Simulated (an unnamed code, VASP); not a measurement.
## Cross-check of SnS2 between VASP and the unnamed code

Wanted: the spread between two codes on one cell, functional and k mesh. The cell is taken from a series of runs on this material, whose earlier steps may have relaxed, scaled, displaced or heated it; both programs get it as it stands.

Main program and level: unnamed code; plane waves, with VASP 6.6.1 beside it; HSE06.

## Step 1: Set-up

Symmetry: P-3m1, No. 164, trigonal system. Conventional cell: a = 3.559 Å, b = 3.559 Å, c = 5.947 Å, α = 90.00°, β = 90.00°, γ = 120.00°. Sn has 6 S at 2.55 Å nearest. S has 3 Sn at 2.55 Å nearest. Farther neighbours and most contacts between anions are not listed.

## Step 2: unnamed code: single point, HSE06

The unnamed code runs on its PAW soft_1 files.

With cell and atoms fixed, the geometry can't cause a difference; cores, projectors, grids and the points listed under the comparison can.

input.yaml reads:

```yaml
crystal:
  lattice:
    - [3.55949648, 0.0, 0.0]
    - [-1.77974824, 3.0826143764, 0.0]
    - [0.0, 0.0, 5.9473851748]
  atoms:
    - { symbol: Sn, position: [0.0, 0.0, 0.0] }
    - { symbol: S, position: [0.6666666667, 0.3333333333, 0.7449925373] }
    - { symbol: S, position: [0.3333333333, 0.6666666667, 0.2550074627] }
kpoints:
  mp_grid: { grid: [6, 6, 3] }
scf:
  occupations: { method: fermi_dirac, width: 0.02 }
hamiltonian:
  xc: hse06
  pseudopotentials: { kind: paw, paw: { folder: soft_1 } }
basis:
  ecutwfc: 600
output:
  forces: true
  stress: true
```

Command:

```
$ dft run input.yaml --threads 4 --pin off --max-ram 18432MiB --backend cpu --events-out ev --progress --plain --runs-dir out
```

Numbers of over 12 decimals in the logs are rounded to 6 here.

Output:

```text
Warning: output.stress: scf.convergence.dr2_threshold = 1e-7 eV (the SCF's general default) is looser than the 3e-10 eV advised for a printed stress (1e-10 eV for each atom of the cell: 3). What an SCF threshold leaves in a stress goes as its square root, and in the free energy as the threshold itself, and one threshold admits the most on a small cell: [figures from the program's tests cut] Set scf.convergence.dr2_threshold to 3e-10 eV or tighter. The threshold is an SCF's pass mark: one that does not reach it within its budget of iterations ends unconverged, or closes short of it on a stop that the run arms, and scf.convergence.dr2_threshold's page says what that costs each kind of run
Warning: output.stress: scf.exx.energy_threshold = 1e-6 eV is looser than the 3e-8 eV advised for a stress under a hybrid functional (1e-8 eV for each atom of the cell: 3). Every SCF of the exchange loop can meet its threshold on dr2 while the loop round them stops early: no threshold on dr2 bounds what that leaves in the stress. Set scf.exx.energy_threshold to 3e-8 eV or tighter. The threshold is the loop's pass mark: a loop that does not reach it within its budget of cycles ends unconverged, and scf.exx.energy_threshold's page has the law
Engine: dft, aarch64-unknown-linux-gnu
Pseudopotentials: kind: paw
Pseudopotential: Sn, paw, valence charge 14, recommended cutoff 420 eV (normal), soft_1/Sn.paw
Pseudopotential: S, paw, valence charge 6, recommended cutoff 420 eV (normal), soft_1/S.paw
Functional definition: HSE06
  parameter a = 0.25
  parameter omega = 0.11/bohr
  exchange = pbe_x - a*pbe_x_sr(omega) + a*exact_x_sr(omega)
  correlation = pbe_c
Crystal: 3 atoms, lattice volume = 65.258 Å³
Basis set: ecut = 600 eV, 2165 PW (Γ), exchange–correlation on 60×60×96 points (8 copies of the dense FFT grid, shifted against one another)
Bands: 17, of which v1, the nominal top of the filled ones, is band 13 counted from 1 (12 counted from 0)
Symmetry: 12 space group operations
Space group: P-3m1 (ITA 164), of the structure as read, at distance tolerance 4.0e-5 Å
k-points: 17 of 108
Non-local potential: Sn, projectors of the file, l = 0: 2, l = 1: 2, l = 2: 2, l = 3: 1
Non-local potential: S, projectors of the file, l = 0: 2, l = 1: 2, l = 2: 1
PAW form: soft (Blöchl's): semilocal exchange-correlation on the pseudo side does not see the compensation charge
PAW frozen core: Sn, regenerated for the run's functional, and the local potential with it (the file was generated under x = pbe(κ = 0.804, μ = 0.219515), c = pbe(β = 0.066725))
PAW frozen core: S, regenerated for the run's functional, and the local potential with it (the file was generated under x = pbe(κ = 0.804, μ = 0.219515), c = pbe(β = 0.066725))
PAW one-centre angular grid: Sn, 590 points (default); XC on 64 Gauss nodes
PAW one-centre angular grid: S, 110 points (default); XC on 64 Gauss nodes
Initial density: superposition of atomic densities (chi_scale 0.1, normalization cell, long waves kept (reshape's long-wave potential 0.09 eV rms))
Initial wavefunctions: pseudopotential atomic-orbital guess
Functional: x = pbe(κ = 0.804, μ = 0.219515), c = pbe(β = 0.066725), warm-up for x = pbe(κ = 0.804, μ = 0.219515) + 0.25 (exact − pbe) at short range (hse, ω = 0.207870 Å⁻¹), c = pbe(β = 0.066725); HSE06 as pw.x's `hse` composes it (authors' and Libxc's form: `xc: wpbeh`)
SCF iter   1: F=—  HF=-7829.563833 eV  |F-HF|=—  |Δ(HF+E_count)|=         —  Δρ=3.34e-2  dr2=8.98e-1  ethr=1.00e-1  ⟨swp⟩=4.5  Hψ=841  notcnv=0
preconditioner: auto → none  [insulator: Δε(μ)=1.533 eV  Ē_g=16.373 eV  σ=0.020 eV  W_gap=1.00  n_scr=22 (ndim 8)  ℏωp=23.4 eV  f_vac=0.004  D(μ)=0.00/eV (n_scr^D=0)]
SCF iter   2: F=—  HF=-7829.409021 eV  |F-HF|=—  |Δ(HF+E_count)|=   1.55e-1  Δρ=1.47e-2  dr2=1.76e-1  ethr=3.45e-3  ⟨swp⟩=4.6  Hψ=819  notcnv=0  defer=4
SCF iter   3: F=—  HF=-7829.396838 eV  |F-HF|=—  |Δ(HF+E_count)|=   1.22e-2  Δρ=8.59e-3  dr2=7.70e-2  ethr=6.78e-4  ⟨swp⟩=4.3  Hψ=787  notcnv=0  defer=2
iter 4 solved again at ethr=1.20e-5 eV; its pass at ethr=2.96e-4 eV (dr2=3.12e-3 eV) is discarded
SCF iter   4: F=—  HF=-7829.382713 eV  |F-HF|=—  |Δ(HF+E_count)|=   1.41e-2  Δρ=2.72e-3  dr2=3.27e-3  ethr=1.20e-5  ⟨swp⟩=3.8  Hψ=1421  notcnv=0  defer=1
SCF iter   5: F=-7829.382892 eV  HF=-7829.382878 eV  |F-HF|=1.41e-5  |Δ(HF+E_count)|=   1.65e-4  Δρ=2.62e-4  dr2=2.74e-5  ethr=1.20e-5  ⟨swp⟩=3.2  Hψ=626  notcnv=0  defer=2
SCF 1 stopped early in 5 iterations: F = -7829.382892 eV  dr2 = 2.74e-5
  greatest PAW one-centre occupation: 0.993 electrons in one spin orbital (limit 2), on the Sn atom at site 0 (counted from 0), in its partial waves of l = 2
Initial density: handed on by an earlier stage of this run
Initial wavefunctions: those handed on with the density
Functional: x = pbe(κ = 0.804, μ = 0.219515) + 0.25 (exact − pbe) at short range (hse, ω = 0.207870 Å⁻¹), c = pbe(β = 0.066725); HSE06 as pw.x's `hse` composes it (authors' and Libxc's form: `xc: wpbeh`)
Exchange kernel: α = 0.2500, screened, ω = 0.2079 Å⁻¹, Wigner–Seitz truncation, v(0) = 1044.5577 eV·Å³, q-mesh 6×6×3, nearest image of the exchange supercell L = 17.84 Å, pair-density grid 18×18×30, without the augmentation charges, whose exchange is taken in its separable form by FFT convolution over the k-point mesh (sized by the pseudopotential files, 25×25×48 at the most), smooth part of the exact exchange by density-matrix convolution
Frozen-core exchange: fock
SCF iter   1: F=—  HF=-7834.640035 eV  |F-HF|=—  |Δ(HF+E_count)|=         —  Δρ=5.20e-3  dr2=1.56e-2  ethr=1.05e-6  ⟨swp⟩=9.0  Hψ=1599  notcnv=0
preconditioner: auto → none  [insulator: Δε(μ)=2.177 eV  Ē_g=18.241 eV  σ=0.020 eV  W_gap=1.00  n_scr=22 (ndim 8)  ℏωp=23.4 eV  f_vac=0.018  D(μ)=0.00/eV (n_scr^D=0)]
SCF iter   2: F=—  HF=-7834.635364 eV  |F-HF|=—  |Δ(HF+E_count)|=   4.67e-3  Δρ=1.20e-3  dr2=2.02e-3  ethr=1.05e-6  ⟨swp⟩=4.4  Hψ=995  notcnv=0
SCF iter   3: F=—  HF=-7834.644222 eV  |F-HF|=—  |Δ(HF+E_count)|=   8.86e-3  Δρ=9.26e-4  dr2=3.78e-4  ethr=1.05e-6  ⟨swp⟩=4.4  Hψ=1102  notcnv=0
SCF iter   4: F=—  HF=-7834.644105 eV  |F-HF|=—  |Δ(HF+E_count)|=   1.18e-4  Δρ=7.76e-5  dr2=2.20e-5  ethr=1.05e-6  ⟨swp⟩=2.1  Hψ=512  notcnv=0
SCF iter   5: F=—  HF=-7834.644271 eV  |F-HF|=—  |Δ(HF+E_count)|=   1.66e-4  Δρ=1.11e-4  dr2=5.55e-6  ethr=1.08e-8  ⟨swp⟩=5.0  Hψ=1073  notcnv=0
SCF iter   6: F=-7834.644269 eV  HF=-7834.644269 eV  |F-HF|=1.57e-8  |Δ(HF+E_count)|=   1.90e-6  Δρ=8.50e-6  dr2=4.17e-7  ethr=1.08e-8  ⟨swp⟩=3.0  Hψ=698  notcnv=0
SCF 2 stopped early in 6 iterations: F = -7834.644269 eV  dr2 = 4.17e-7
  Residual-converged pass: ⟨swp⟩=4.1  Hψ=762  notcnv=0  max |occ|·‖R‖ = 6.5e-6 eV (tolerance 6.7e-6 eV)  dr2=4.16e-7  dr2_onsite=1.88e-9  max |Δocc| = 0.0e0
  greatest PAW one-centre occupation: 0.994 electrons in one spin orbital (limit 2), on the Sn atom at site 0 (counted from 0), in its partial waves of l = 2
hybrid outer 1: dexx = +1.013e-2 eV, tail = 2.24e-5 eV
Exchange kernel: α = 0.2500, screened, ω = 0.2079 Å⁻¹, Wigner–Seitz truncation, v(0) = 1044.5577 eV·Å³, q-mesh 6×6×3, nearest image of the exchange supercell L = 17.84 Å, pair-density grid 18×18×30, without the augmentation charges, whose exchange is taken in its separable form by FFT convolution over the k-point mesh (sized by the pseudopotential files, 25×25×48 at the most), smooth part of the exact exchange by density-matrix convolution
Frozen-core exchange: fock
SCF iter   1: F=—  HF=-7834.643943 eV  |F-HF|=—  |Δ(HF+E_count)|=         —  Δρ=4.68e-5  dr2=1.31e-6  ethr=4.31e-7  ⟨swp⟩=4.9  Hψ=705  notcnv=0
preconditioner: auto → none  [insulator: Δε(μ)=2.210 eV  Ē_g=18.284 eV  σ=0.020 eV  W_gap=1.00  n_scr=22 (ndim 8)  ℏωp=23.4 eV  f_vac=0.020  D(μ)=0.00/eV (n_scr^D=0)]
SCF iter   2: F=—  HF=-7834.643943 eV  |F-HF|=—  |Δ(HF+E_count)|=   1.10e-7  Δρ=1.70e-5  dr2=1.56e-7  ethr=4.26e-9  ⟨swp⟩=3.6  Hψ=711  notcnv=0
SCF iter   3: F=—  HF=-7834.643944 eV  |F-HF|=—  |Δ(HF+E_count)|=   6.00e-7  Δρ=9.14e-6  dr2=6.23e-8  ethr=3.18e-10  ⟨swp⟩=4.4  Hψ=925  notcnv=0  defer=2
SCF iter   4: F=—  HF=-7834.643944 eV  |F-HF|=—  |Δ(HF+E_count)|=   1.61e-8  Δρ=1.49e-6  dr2=2.16e-9  ethr=2.25e-10  ⟨swp⟩=2.6  Hψ=537  notcnv=0
SCF iter   5: F=-7834.643944 eV  HF=-7834.643944 eV  |F-HF|=3.74e-10  |Δ(HF+E_count)|=   1.20e-8  Δρ=1.07e-6  dr2=6.29e-10  ethr=3.72e-12  ⟨swp⟩=4.6  Hψ=1049  notcnv=0  defer=3
SCF 3 converged in 5 iterations: F = -7834.643944 eV  dr2 = 6.29e-10
  Residual-converged pass: ⟨swp⟩=2.9  Hψ=563  notcnv=0  max |occ|·‖R‖ = 5.4e-7 eV (tolerance 5.4e-7 eV)  dr2=6.29e-10  dr2_onsite=5.89e-11  max |Δocc| = 0.0e0
hybrid outer 2: dexx = +5.962e-7 eV, tail = 9.92e-9 eV, Δε = 2.91e-3 eV (about 7.27e-5 eV left of the loop's levels), ΔF = 3.53e-3 eV/Å (tail 4.69e-4)
hybrid SCF converged: 2 outer / 11 inner (+5 warm-up), last move |dexx| = 5.96e-7 eV, tail = 9.92e-9 eV
Stability not checked: this state was not tested for a lower state beside it, because the functional holds exact exchange (a hybrid, or Hartree-Fock), whose exchange loop this test does not read (fock_operator; see scf.lower_state_search)
Free energy (F): -7834.643944 eV
Frozen-core exchange: fock
Harris-Foulkes:  -7834.643944 eV  (|F-HF|=3.74e-10)
Internal energy: -7834.643944 eV  (E = F + TS)
E sigma→0 (E₀):  -7834.643944 eV
Fermi energy:    7.623743 eV
--- Per-component energies (eV) ---
  E_band       = -148.324009
  E_kinetic    = 379.838481
  E_local      = -1722.634270  (includes V_loc(G=0)·N_el)
  E_nonlocal   = 211.531533
  E_hartree    = 808.475329
  E_xc         = -243.737514
  E_vxc        = -197.492777  (∫ρ·V_xc dr)
  E_exx        = -59.275813  (= α·E_x^exact, valence–valence)
  E_paw        = -5594.938632  (= ΣΔE_a)
  E_vpaw       = -317.965551  (= ΣTr[D̂ρ^β])
  E_aug_tail   = 0.000040  (compensation charges beyond the density's cutoff)
  E_ewald      = -1613.975276
  E_core_change = 0.072179  (= ΣΔE_core)
  E_smearing   = -0.000000  (= −TS)
  E_closure    = -0.000000  (closes the sum)
  Σ components = -7834.643944   (vs F -7834.643944, Δ=-9.09e-13)
--- Forces (eV/Å), atoms counted from 1 ---
  atom   1  Sn    -0.00000000    -0.00000000     0.00000000
  atom   2  S      0.00000000     0.00000000     0.53965683
  atom   3  S      0.00000000    -0.00000000    -0.53965683
  max |Σ_I F_I| component: 1.11e-16 eV/Å
--- Stress (GPa, compression-positive) ---
        4.578744       0.000000       0.000000
        0.000000       4.578744      -0.000000
        0.000000      -0.000000      -1.067822
  P = ⅓ Tr σ = 2.6966 GPa (26.966 kbar)
--- Band table (eV; the first three rows and the last of 17) ---
  k-point 0: bands = [... 9 lower, 6.0094, 6.2110, 6.3242, 6.3242, 9.7034]
  k-point 1: bands = [... 9 lower, 5.9233, 5.9233, 6.4459, 6.4459, 10.7678]
  k-point 2: bands = [... 9 lower, 5.0545, 5.1713, 6.2512, 6.5179, 10.6282]
  k-point 16: bands = [... 9 lower, 2.0148, 2.5050, 5.6575, 5.6575, 10.1402]
  guard bands above this table: 3 of the run's 17 bands. The solve was not asked for them (output.publish_guard_bands: true or output.eigenvalues: true publishes all)
```

Together with a second run for the bands (not shown), it took 11 min on 4 threads of Arm Neoverse N1, shared host.

In the SCF lines HF is the Harris–Foulkes energy and dr2 the Hartree energy of the density residual, in eV; the loop may stop once dr2 is under the threshold and the program's other checks hold. Hψ counts applications of the Hamiltonian.

The run ends at a pressure of 2.70 GPa, with forces up to 0.54 eV/Å.

[end of part 1 of 2]

[Lines on the potential files, build, host, timing and source positions are cut from VASP's logs without a mark.]

[Logs are printed without paths, hosts, clocks, repeated set-up lines and the standing remarks that a program may print on its own settings, such as how far it seeks lower states.]

[Hosts, paths, dates, database ids (printed as entryN), source tags and the programs' standing remarks are cut or masked in the printed files.]

[VASP runs that did not converge can be left out without a line of their own.]
